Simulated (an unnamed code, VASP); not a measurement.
## SiO2 in two plane-wave programs

Aim: how closely do two programs agree when they are given the same cell, functional and k mesh? The cell is taken from a series of runs on this material, whose earlier steps may have relaxed or scaled it; both programs get it as it stands.

Main program and level: unnamed code; plane waves, with VASP 6.6.1 beside it; single point at PBEsol.

## Step 1: The starting structure

The cell holds 72 atoms: 24 Si and 48 O. Its edges and angles: a = 9.894 Å, b = 9.894 Å, c = 10.894 Å, α = 90.0°, β = 90.0°, γ = 120.0°. It derives from SiO2.

## Step 2: VASP: single point, PBEsol

With cell and atoms fixed, the geometry can't cause a difference; cores, projectors, grids and the points listed under the comparison can.

Lines of VASP's logs that name or quote its potential files are left out.

Contents of INCAR:

```
SYSTEM = SiO2
PREC = Accurate
ENCUT = 670
EDIFF = 1E-05
NELM = 100
ISMEAR = 0
SIGMA = 0.05
LREAL = Auto
ALGO = Fast
GGA = PS
NBANDS = 248
LORBIT = 11
LWAVE = .FALSE.
LCHARG = .FALSE.
NCORE = 8
ISIF = 2
```

Contents of POSCAR:

```
SiO2
1.0
    9.8935550676      0.0000000000      0.0000000000
   -4.9467775338      8.5680700224      0.0000000000
    0.0000000000      0.0000000000     10.8936535972
Si O
24 48
Direct
    0.2349076362      0.0000000000      0.3333333334
    0.2349076362      0.0000000000      0.8333333334
    0.2349076362      0.5000000000      0.3333333334
    0.2349076362      0.5000000000      0.8333333334
    0.7349076362      0.0000000000      0.3333333334
    0.7349076362      0.0000000000      0.8333333334
    0.7349076362      0.5000000000      0.3333333334
    0.7349076362      0.5000000000      0.8333333334
    0.2650923638      0.2650923638      0.0000000000
    0.2650923638      0.2650923638      0.5000000000
    0.2650923638      0.7650923638      0.0000000000
    0.2650923638      0.7650923638      0.5000000000
    0.7650923638      0.2650923638      0.0000000000
    0.7650923638      0.2650923638      0.5000000000
    0.7650923638      0.7650923638      0.0000000000
    0.7650923638      0.7650923638      0.5000000000
    0.0000000000      0.2349076362      0.1666666666
    0.0000000000      0.2349076362      0.6666666666
    0.0000000000      0.7349076362      0.1666666666
    0.0000000000      0.7349076362      0.6666666666
    0.5000000000      0.2349076362      0.1666666666
    0.5000000000      0.2349076362      0.6666666666
    0.5000000000      0.7349076362      0.1666666666
    0.5000000000      0.7349076362      0.6666666666
    0.3659522304      0.0722798524      0.2256736172
    0.3659522304      0.0722798524      0.7256736172
    0.3659522304      0.5722798524      0.2256736172
    0.3659522304      0.5722798524      0.7256736172
    0.8659522304      0.0722798524      0.2256736172
    0.8659522304      0.0722798524      0.7256736172
    0.8659522304      0.5722798524      0.2256736172
    0.8659522304      0.5722798524      0.7256736172
    0.4277201476      0.2936723780      0.0590069505
    0.4277201476      0.2936723780      0.5590069505
    0.4277201476      0.7936723780      0.0590069505
    0.4277201476      0.7936723780      0.5590069505
    0.9277201476      0.2936723780      0.0590069505
    0.9277201476      0.2936723780      0.5590069505
    0.9277201476      0.7936723780      0.0590069505
    0.9277201476      0.7936723780      0.5590069505
    0.2063276220      0.1340477696      0.3923402838
    0.2063276220      0.1340477696      0.8923402838
    0.2063276220      0.6340477696      0.3923402838
    0.2063276220      0.6340477696      0.8923402838
    0.7063276220      0.1340477696      0.3923402838
    0.7063276220      0.1340477696      0.8923402838
    0.7063276220      0.6340477696      0.3923402838
    0.7063276220      0.6340477696      0.8923402838
    0.1340477696      0.2063276220      0.1076597162
    0.1340477696      0.2063276220      0.6076597162
    0.1340477696      0.7063276220      0.1076597162
    0.1340477696      0.7063276220      0.6076597162
    0.6340477696      0.2063276220      0.1076597162
    0.6340477696      0.2063276220      0.6076597162
    0.6340477696      0.7063276220      0.1076597162
    0.6340477696      0.7063276220      0.6076597162
    0.2936723780      0.4277201476      0.4409930495
    0.2936723780      0.4277201476      0.9409930495
    0.2936723780      0.9277201476      0.4409930495
    0.2936723780      0.9277201476      0.9409930495
    0.7936723780      0.4277201476      0.4409930495
    0.7936723780      0.4277201476      0.9409930495
    0.7936723780      0.9277201476      0.4409930495
    0.7936723780      0.9277201476      0.9409930495
    0.0722798524      0.3659522304      0.2743263828
    0.0722798524      0.3659522304      0.7743263828
    0.0722798524      0.8659522304      0.2743263828
    0.0722798524      0.8659522304      0.7743263828
    0.5722798524      0.3659522304      0.2743263828
    0.5722798524      0.3659522304      0.7743263828
    0.5722798524      0.8659522304      0.2743263828
    0.5722798524      0.8659522304      0.7743263828
```

Contents of KPOINTS:

```
Automatic mesh
0
Gamma
2 2 1
0 0 0
```

Potentials, in the order of the species: Si_GW and O_GW (PBE family, release 64).

Started as:

```console
> mpirun -np 8 vasp_std
```

Numbers of over 12 decimals in the logs are rounded to 6 here.

What it wrote:

```text
[banner, memory and clock lines left out]
running    8 mpi-ranks, on    1 nodes
[...]
|                                                                             |
|           W    W    AA    RRRRR   N    N  II  N    N   GGGG   !!!           |
|           W    W   A  A   R    R  NN   N  II  NN   N  G    G  !!!           |
|           W    W  A    A  R    R  N N  N  II  N N  N  G       !!!           |
|           W WW W  AAAAAA  RRRRR   N  N N  II  N  N N  G  GGG   !            |
|           WW  WW  A    A  R   R   N   NN  II  N   NN  G    G                |
|           W    W  A    A  R    R  N    N  II  N    N   GGGG   !!!           |
|                                                                             |
|     For optimal performance we recommend to set                             |
|       NCORE = 2 up to number-of-cores-per-socket                            |
|     NCORE specifies how many cores store one orbital (NPAR=cpu/NCORE).      |
|     This setting can greatly improve the performance of VASP for DFT.       |
[...]
|                                                                             |
|     You enforced a specific xc type in the INCAR file but a different       |
|     [... a line on the potential file left out ...]
|     I HOPE YOU KNOW WHAT YOU ARE DOING!                                     |
|                                                                             |

 LDA part: xc-table for (Slater+PW92), standard interpolation
 POSCAR, INCAR and KPOINTS ok, starting setup
[...]
entering main loop
       N       E                     dE             d eps       ncg     rms          rms(c)
DAV:   1     0.606006668970E+04    0.60601E+04   -0.20191E+05  1016   0.181E+03
DAV:   2     0.325833238715E+03   -0.57342E+04   -0.52076E+04  1536   0.830E+02
DAV:   3    -0.619126606223E+03   -0.94496E+03   -0.93847E+03  1800   0.298E+02
DAV:   4    -0.661487335995E+03   -0.42361E+02   -0.42235E+02  1760   0.812E+01
[...]
RMM:  24    -0.592939732756E+03    0.70275E-04   -0.62449E-04  1590   0.601E-02    0.255E-02
RMM:  25    -0.592939736965E+03   -0.42087E-05   -0.18794E-04  1278   0.355E-02    0.704E-03
RMM:  26    -0.592939741046E+03   -0.40818E-05   -0.47806E-05  1031   0.244E-02
   1 F= -.59293974E+03 E0= -.59293974E+03  d E =-.809937E-15
```

Hardware: 8 MPI ranks of Intel Xeon 6975P-C (Granite Rapids), shared host.

Parts of OUTCAR (step 2):

```text
  Total        1.0022236      1.0022236      0.2400430      0.0000000      0.0000000      0.0000000
  in kB        1.7388666      1.7388666      0.4164768      0.0000000      0.0000000      0.0000000
  external PRESSURE =       1.2980700 kB  Pullay stress =       0.0000000 kB

 POSITION                                       TOTAL-FORCE (eV/Angst)
 -----------------------------------------------------------------------------------
      2.32407      0.00000      3.63122        -0.001842      0.000000     -0.000000
      2.32407      0.00000      9.07804        -0.001842      0.000000     -0.000000
     -0.14932      4.28404      3.63122        -0.001842      0.000000     -0.000000
     -0.14932      4.28404      9.07804        -0.001842      0.000000     -0.000000
      7.27085      0.00000      3.63122        -0.001842      0.000000     -0.000000
      7.27085      0.00000      9.07804        -0.001842      0.000000     -0.000000
      4.79746      4.28404      3.63122        -0.001842      0.000000     -0.000000
      4.79746      4.28404      9.07804        -0.001842      0.000000     -0.000000
      1.31135      2.27133      0.00000         0.000921      0.001595     -0.000000
      1.31135      2.27133      5.44683         0.000921      0.001595     -0.000000
     -1.16204      6.55536      0.00000         0.000921      0.001595     -0.000000
     -1.16204      6.55536      5.44683         0.000921      0.001595     -0.000000
      6.25813      2.27133      0.00000         0.000921      0.001595     -0.000000
      6.25813      2.27133      5.44683         0.000921      0.001595     -0.000000
[...]
-----------------------------------------------------------------------------------
    total drift:                               -0.000006     -0.000006     -0.000000

  FREE ENERGIE OF THE ION-ELECTRON SYSTEM (eV)
  ---------------------------------------------------
  free  energy   TOTEN  =      -592.9397410465 eV

  energy  without entropy=     -592.9397410465  energy(sigma->0) =     -592.93974105

[... 3 further parts left out ...]
[key lines of the parts left out:]
E-fermi :   0.9261
```

The gap is read on the k-mesh alone, so it is an upper bound where the band edges lie off the mesh. The PAW data sets were made with PBE, which is usual practice but a small mismatch for other functionals.

(Continued in part 2 of 2.)

[Lines on the potential files, build, host, timing and source positions are cut from VASP's logs without a mark.]

[Logs are printed without paths, hosts, clocks, repeated set-up lines and the standing remarks that a program may print on its own settings, such as how far it seeks lower states.]

[Hosts, paths, dates, database ids (printed as entryN), source tags and the programs' standing remarks are cut or masked in the printed files.]
